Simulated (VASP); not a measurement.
# ZrHg (Pmmm) in VASP: single point with PBEsol

Aim: the single point of ZrHg with PBEsol.

Everything below comes from runs of VASP 6.6.1. Logs are shortened: lines on timing, memory, paths and dates and some standing lists are left out, and cuts for length are marked.

## 1. The cell of the first run

Symmetry: Pmmm, No. 47, orthorhombic system. Conventional cell: a = 3.147 Å, b = 3.210 Å, c = 4.170 Å, α = 90.00°, β = 90.00°, γ = 90.00°. Zr (site symmetry mmm) has 8 Hg at 3.07 Å and 4 Zr at 3.15 to 3.21 Å within 4.0 Å. Hg (site symmetry mmm) has 8 Zr at 3.07 Å and 4 Hg at 3.15 to 3.21 Å within 4.0 Å.

## 2. Single point, PBEsol (strain +0.0200 x Voigt [1, 0, 0, 0, 0, 0])

Input file INCAR:

```
PREC     = Accurate       # precision mode
ENCUT    = 520            # plane-wave cutoff, eV
EDIFF    = 1E-7           # SCF threshold, eV
ISMEAR   = 0              # smearing method
SIGMA    = 0.15           # smearing width, eV
LREAL    = False          # projectors in reciprocal space
LASPH    = True           # aspherical terms in the spheres
NELM     = 100            # most SCF steps
ALGO     = Fast           # electronic algorithm
ISIF     = 2              # what is computed and relaxed
LWAVE    = False          # write WAVECAR
LCHARG   = True           # write CHGCAR
GGA      = PS             # functional
LELF     = True           # ELF
LVHAR    = True         
NBANDS   = 19             # bands
```

Input file KPOINTS:

```
Automatic mesh
0
Gamma
  16 16 12
```

Input file POSCAR:

```
ZrHg
1.0
    3.2099400000      0.0000000000      0.0000000000
    0.0000000000      3.1470000000      0.0000000000
    0.0000000000      0.0000000000      4.1700000000
Zr Hg
1 1
Direct
    0.5000000000      0.5000000000      0.5000000000
    0.0000000000      0.0000000000      0.0000000000
```

Potentials or basis: VASP PAW PBE potentials, release 64 (Zr_sv, Hg).

Launch:

```bash
cat potpaw_PBE.64/Zr_sv/POTCAR potpaw_PBE.64/Hg/POTCAR > POTCAR
mpirun -np 1 vasp_std > vasp.out
```

OUTCAR:

```text
PREC = Accurate
   ENCUT = 520
   EDIFF = 1E-7
   ISMEAR = 0
   LREAL = False
   LASPH = True
   NELM = 100
   ISIF = 2
   GGA = PS

 ion  position               nearest neighbor table
   1  0.500  0.500  0.500-   2 3.07   2 3.07   2 3.07   2 3.07   2 3.07   2 3.07   2 3.07   2 3.07

   2  0.000  0.000  0.000-   1 3.07   1 3.07   1 3.07   1 3.07   1 3.07   1 3.07   1 3.07   1 3.07

  LATTYP: Found a simple orthorhombic cell.
 ALAT       =     3.1470000000
 B/A-ratio  =     1.0200000000
 C/A-ratio  =     1.3250714967

  Lattice vectors:

 A1 = (   0.0000000000,  -3.1470000000,   0.0000000000)
 A2 = (   3.2099400000,   0.0000000000,   0.0000000000)
 A3 = (   0.0000000000,   0.0000000000,   4.1700000000)

Analysis of symmetry for initial positions (statically):
=====================================================================
 Subroutine PRICEL returns:
 Original cell was already a primitive cell.

 Routine SETGRP: Setting up the symmetry group for a
 simple orthorhombic supercell.

 Subroutine GETGRP returns: Found  8 space group operations
 (whereof  8 operations were pure point group operations)
 out of a pool of  8 trial point group operations.

The static configuration has the point symmetry D_2h.

Analysis of symmetry for dynamics (positions and initial velocities):
=====================================================================
 Subroutine PRICEL returns:
 Original cell was already a primitive cell.

 Routine SETGRP: Setting up the symmetry group for a
 simple orthorhombic supercell.

 Subroutine GETGRP returns: Found  8 space group operations
 (whereof  8 operations were pure point group operations)
 out of a pool of  8 trial point group operations.

The dynamic configuration has the point symmetry D_2h.

 Subroutine INISYM returns: Found  8 space group operations
 (whereof  8 operations are pure point group operations),
 and found     1 'primitive' translations

----------------------------------------------------------------------------------------

                                     Primitive cell

  volume of cell :      42.1240

  direct lattice vectors                    reciprocal lattice vectors
     3.209940000  0.000000000  0.000000000     0.311532303  0.000000000  0.000000000
     0.000000000  3.147000000  0.000000000     0.000000000  0.317762949  0.000000000
     0.000000000  0.000000000  4.170000000     0.000000000  0.000000000  0.239808153

  length of vectors
     3.209940000  3.147000000  4.170000000     0.311532303  0.317762949  0.239808153

  position of ions in fractional coordinates (direct lattice)
     0.500000000  0.500000000  0.500000000
     0.000000000  0.000000000  0.000000000

  ion indices of the primitive-cell ions
   primitive index   ion index
                 1           1
                 2           2

----------------------------------------------------------------------------------------

 KPOINTS: Automatic mesh

Automatic generation of k-mesh.
 Grid dimensions read from file:
 generate k-points for:   16   16   12

 Generating k-lattice:

  Cartesian coordinates                     Fractional coordinates (reciprocal lattice)
     0.019470769  0.000000000  0.000000000     0.062500000  0.000000000  0.000000000
     0.000000000  0.019860184  0.000000000     0.000000000  0.062500000  0.000000000
     0.000000000  0.000000000  0.019984013     0.000000000  0.000000000  0.083333333

  Length of vectors
     0.019470769  0.019860184  0.019984013

  Shift w.r.t. Gamma in fractional coordinates (k-lattice)
     0.000000000  0.000000000  0.000000000

 Subroutine IBZKPT returns following result:
 ===========================================

 Found    567 irreducible k-points:

 Following reciprocal coordinates:
            Coordinates               Weight
  0.000000  0.000000  0.000000      1.000000
  0.062500  0.000000  0.000000      2.000000
  0.125000  0.000000  0.000000      2.000000
  0.187500  0.000000  0.000000      2.000000
  0.250000  0.000000  0.000000      2.000000
  0.312500  0.000000  0.000000      2.000000
[... 16 lines left out ...]
  0.250000  0.125000  0.000000      4.000000
  0.312500  0.125000  0.000000      4.000000
 [... further k-points ...]
   k-points           NKPTS =    567   k-points in BZ     NKDIM =    567   number of bands    NBANDS=     19
   number of dos      NEDOS =    301   number of ions     NIONS =      2
   total plane-waves  NPLWV =  18432
   dimension x,y,z NGX =    24 NGY =   24 NGZ =   32
   dimension x,y,z NGXF=    48 NGYF=   48 NGZF=   64
   ions per type =               1   1
   NGX,Y,Z   is equivalent  to a cutoff of  12.43, 12.68, 12.76 a.u.
   NGXF,Y,Z  is equivalent  to a cutoff of  24.86, 25.36, 25.51 a.u.
 SYSTEM =  unknown system
   PREC   = accura    normal or accurate (medium, high low for compatibility)
   ISTART =      0    job   : 0-new  1-cont  2-samecut
   ICHARG =      2    charge: 1-file 2-atom 10-const
   ISPIN  =      1    spin polarized calculation?
   LNONCOLLINEAR =      F non collinear calculations
   LSORBIT =      F    spin-orbit coupling
   LASPH  =      T    aspherical Exc in radial PAW
   ENCUT  =  520.0 eV  38.22 Ry    6.18 a.u.   5.97  5.85  7.75*2*pi/ulx,y,z
   NELM   =    100;   NELMIN=  2; NELMDL= -5     # of ELM steps
   EDIFF  = 0.1E-06   stopping-criterion for ELM
   LREAL  =      F    real-space projection
   EDIFFG = 0.1E-05   stopping-criterion for IOM
   NSW    =      0    number of steps for IOM
   IBRION =     -1    ionic relax: 0-MD 1-quasi-New 2-CG
   NFREE  =      0    steps in history (QN), initial steepest desc. (CG)
   ISIF   =      2    stress and relaxation
   ISYM   =      2    0-nonsym 1-usesym 2-fastsym
   POTIM  = 0.5000    time-step for ionic-motion
   TEBEG  =    0.0;   TEEND  =   0.0 temperature during run
   PSTRESS=    0.0 pullay stress
   NELECT =      24.0000    total number of electrons
   NUPDOWN=      -1.0000    fix difference up-down
   EMIN   =  10.00;   EMAX   =-10.00  energy-range for DOS
   EFERMI =   0.00;   METHOD = LEGACY
   ISMEAR =     0;   SIGMA  =   0.15  broadening in eV -4-tet -1-fermi 0-gaus
   EFERMI_NEDOS =   21; number of points for ismear=-14 and -15
   IALGO  =     68    algorithm
   IMIX   =      4    mixing-type and parameters
     AMIX     =   0.40;   BMIX     =  1.00
     AMIX_MAG =   1.60;   BMIX_MAG =  1.00
  volume/ion in A,a.u.               =      21.06       142.13
  Fermi-wavevector in a.u.,A,eV,Ry     =   1.357173  2.564686 25.060838  1.841920
  Thomas-Fermi vector in A             =   2.484114
   LORBIT       =      0    0 simple, 1 ext, 2 COOP (PROOUT), +10 PAW based schemes
   GGA     = PS    functional components
   LHFCALC =     F    Hartree Fock is set to
   AEXX    =    0.0000 exact exchange contribution
   IVDW    =     0    specifies the selected vdW correction
   LEPSILON=     F    determine dielectric tensor
   LRPA    =     F    only Hartree local field effects (RPA)
 non-spin polarized calculation
 RMM-DIIS sequential band-by-band and
 Gauss-broadening in eV      SIGMA  =   0.15
  energy-cutoff  :      520.00
  volume of cell :       42.12
 maximum number of plane-waves:      1163
 NGX is ok and might be reduce to    24
   NGX = 11   NGY = 11   NGZ = 15

 number of electron      24.0000001 magnetization

 Free energy of the ion-electron system (eV)
  ---------------------------------------------------
  ext. energy  EPLUGINS =         0.00000000
  ---------------------------------------------------
  free energy    TOTEN  =       -10.25247036 eV

  energy without entropy =      -10.22782908  energy(sigma->0) =      -10.24014972

 E-fermi :   6.8692     XC(G=0): -11.7135

 val. band max:        6.8655742840   @ k =   0.1250   0.1875   0.0000
 cond. band min:       6.8699530118   @ k =   0.1875   0.1875   0.1667
 fundamental gap:      0.0043787278
 Fermi energy:         6.8692026391

 k-point     1 :       0.0000    0.0000    0.0000
  band No.  band energies     occupation
      1     -42.0242      2.00000
      2     -20.1845      2.00000
      3     -19.7802      2.00000
      4     -19.7156      2.00000
      5      -1.9077      2.00000
      6      -1.2735      2.00000
[... 11 lines left out ...]
     18      14.7622      0.00000
     19      15.2930      0.00000

 k-point     2 :       0.0625    0.0000    0.0000
  band No.  band energies     occupation
      1     -42.0224      2.00000
      2     -20.1826      2.00000
      3     -19.8011      2.00000
      4     -19.7139      2.00000
      5      -1.8388      2.00000
      6      -1.2424      2.00000
[... 11 lines left out ...]
     18      14.9733      0.00000
     19      15.6950      0.00000

 k-point     3 :       0.1250    0.0000    0.0000
  band No.  band energies     occupation
      1     -42.0173      2.00000
      2     -20.1771      2.00000
      3     -19.8603      2.00000
      4     -19.7092      2.00000
      5      -1.6538      2.00000
      6      -1.1340      2.00000
[... 11 lines left out ...]
     18      15.5254      0.00000
     19      16.0606      0.00000

 k-point     4 :       0.1875    0.0000    0.0000
  band No.  band energies     occupation
      1     -42.0097      2.00000
      2     -20.1688      2.00000
      3     -19.9477      2.00000
      4     -19.7022      2.00000
      5      -1.4405      2.00000
      6      -0.8773      2.00000
[... 407 lines left out ...]
     18      14.1063      0.00000
     19      16.9926      0.00000

 k-point    23 :       0.2500    0.1250    0.0000
  band No.  band energies     occupation
      1     -41.9923      2.00000
      2     -20.1489      2.00000
      3     -20.0385      2.00000
      4     -19.7855      2.00000
      5      -1.0281      2.00000
      6      -0.5983      2.00000
[... 11 lines left out ...]
     18      14.5808      0.00000
     19      17.0243      0.00000

 k-point    24 :       0.3125    0.1250    0.0000
  band No.  band energies     occupation
      1     -41.9834      2.00000
      2     -20.1387      2.00000
      3     -20.1371      2.00000
      4     -19.7761      2.00000
      5      -0.9511      2.00000
      6      -0.5620      2.00000
[... 11 lines left out ...]
     18      14.9198      0.00000
     19      17.0235      0.00000

 [... further k-points ...]

------------------------ aborting loop because EDIFF is reached ----------------------------------------

  FORCE on cell =-STRESS in cart. coord.  units (eV):
  Direction    XX          YY          ZZ          XY          YZ          ZX
  --------------------------------------------------------------------------------------
  -------------------------------------------------------------------------------------
  Total       -0.7434646     -0.7315915     -0.4111702      0.0000000      0.0000000      0.0000000
  in kB      -28.2775114    -27.8259189    -15.6387650      0.0000000      0.0000000      0.0000000
  external PRESSURE =     -23.9140651 kB  Pullay stress =       0.0000000 kB

 VOLUME and BASIS-vectors are now :
 -----------------------------------------------------------------------------
  energy-cutoff  :      520.00
  volume of cell :       42.12
      direct lattice vectors                 reciprocal lattice vectors
     3.209940000  0.000000000  0.000000000     0.311532303  0.000000000  0.000000000
     0.000000000  3.147000000  0.000000000     0.000000000  0.317762949  0.000000000
     0.000000000  0.000000000  4.170000000     0.000000000  0.000000000  0.239808153

 POSITION                                       TOTAL-FORCE (eV/Angst)
 -----------------------------------------------------------------------------------
      1.60497      1.57350      2.08500         0.000000      0.000000      0.000000
      0.00000      0.00000      0.00000         0.000000      0.000000      0.000000
 -----------------------------------------------------------------------------------
    total drift:                                0.000000      0.000000     -0.000000

  FREE ENERGIE OF THE ION-ELECTRON SYSTEM (eV)
  ---------------------------------------------------
  free  energy   TOTEN  =       -10.2524703575 eV

  energy  without entropy=      -10.2278290790  energy(sigma->0) =      -10.24014972
```

Run time: 6.7 min. Hardware: 1 thread of Intel Xeon 8259CL, shared host; peak memory 0.54 GiB.

Results:

* Free energy: -10.2525 eV
* Pressure: -2.4 GPa
* Band gap on the k mesh: zero (bands 12 and 13 overlap by 1.38 eV)

Levels at points of the mesh, in eV from the Fermi level:
```
           k point  band 10  band 11  band 12  band 13  band 14  band 15
(0.00, 0.00, 0.00)    -6.64    -0.75    -0.47     1.74     3.19     3.32
(0.50, 0.00, 0.00)    -3.90    -3.74    -1.27    -0.63     1.79     3.09
(0.00, 0.50, 0.00)    -3.66    -3.64    -1.26    -0.50     1.49     2.94
(0.50, 0.50, 0.00)    -3.00     0.39     0.50     1.62     1.74     1.76
(0.00, 0.00, 0.50)    -6.16    -4.40    -1.09     1.45     1.67     1.95
(0.50, 0.00, 0.50)    -4.40    -1.29    -0.49    -0.24     2.58     3.07
(0.00, 0.50, 0.50)    -4.18    -1.22    -0.32    -0.06     2.33     3.15
(0.50, 0.50, 0.50)    -2.66    -2.14    -2.09    -0.19     2.86     5.59
```

Caveat: the cell differs from its parent crystal (strain +0.0200 x Voigt [1, 0, 0, 0, 0, 0]); the PAW data sets were made with another functional, which shifts forces and pressure a little; spin-orbit coupling is left out, which moves the levels of the heavy elements.
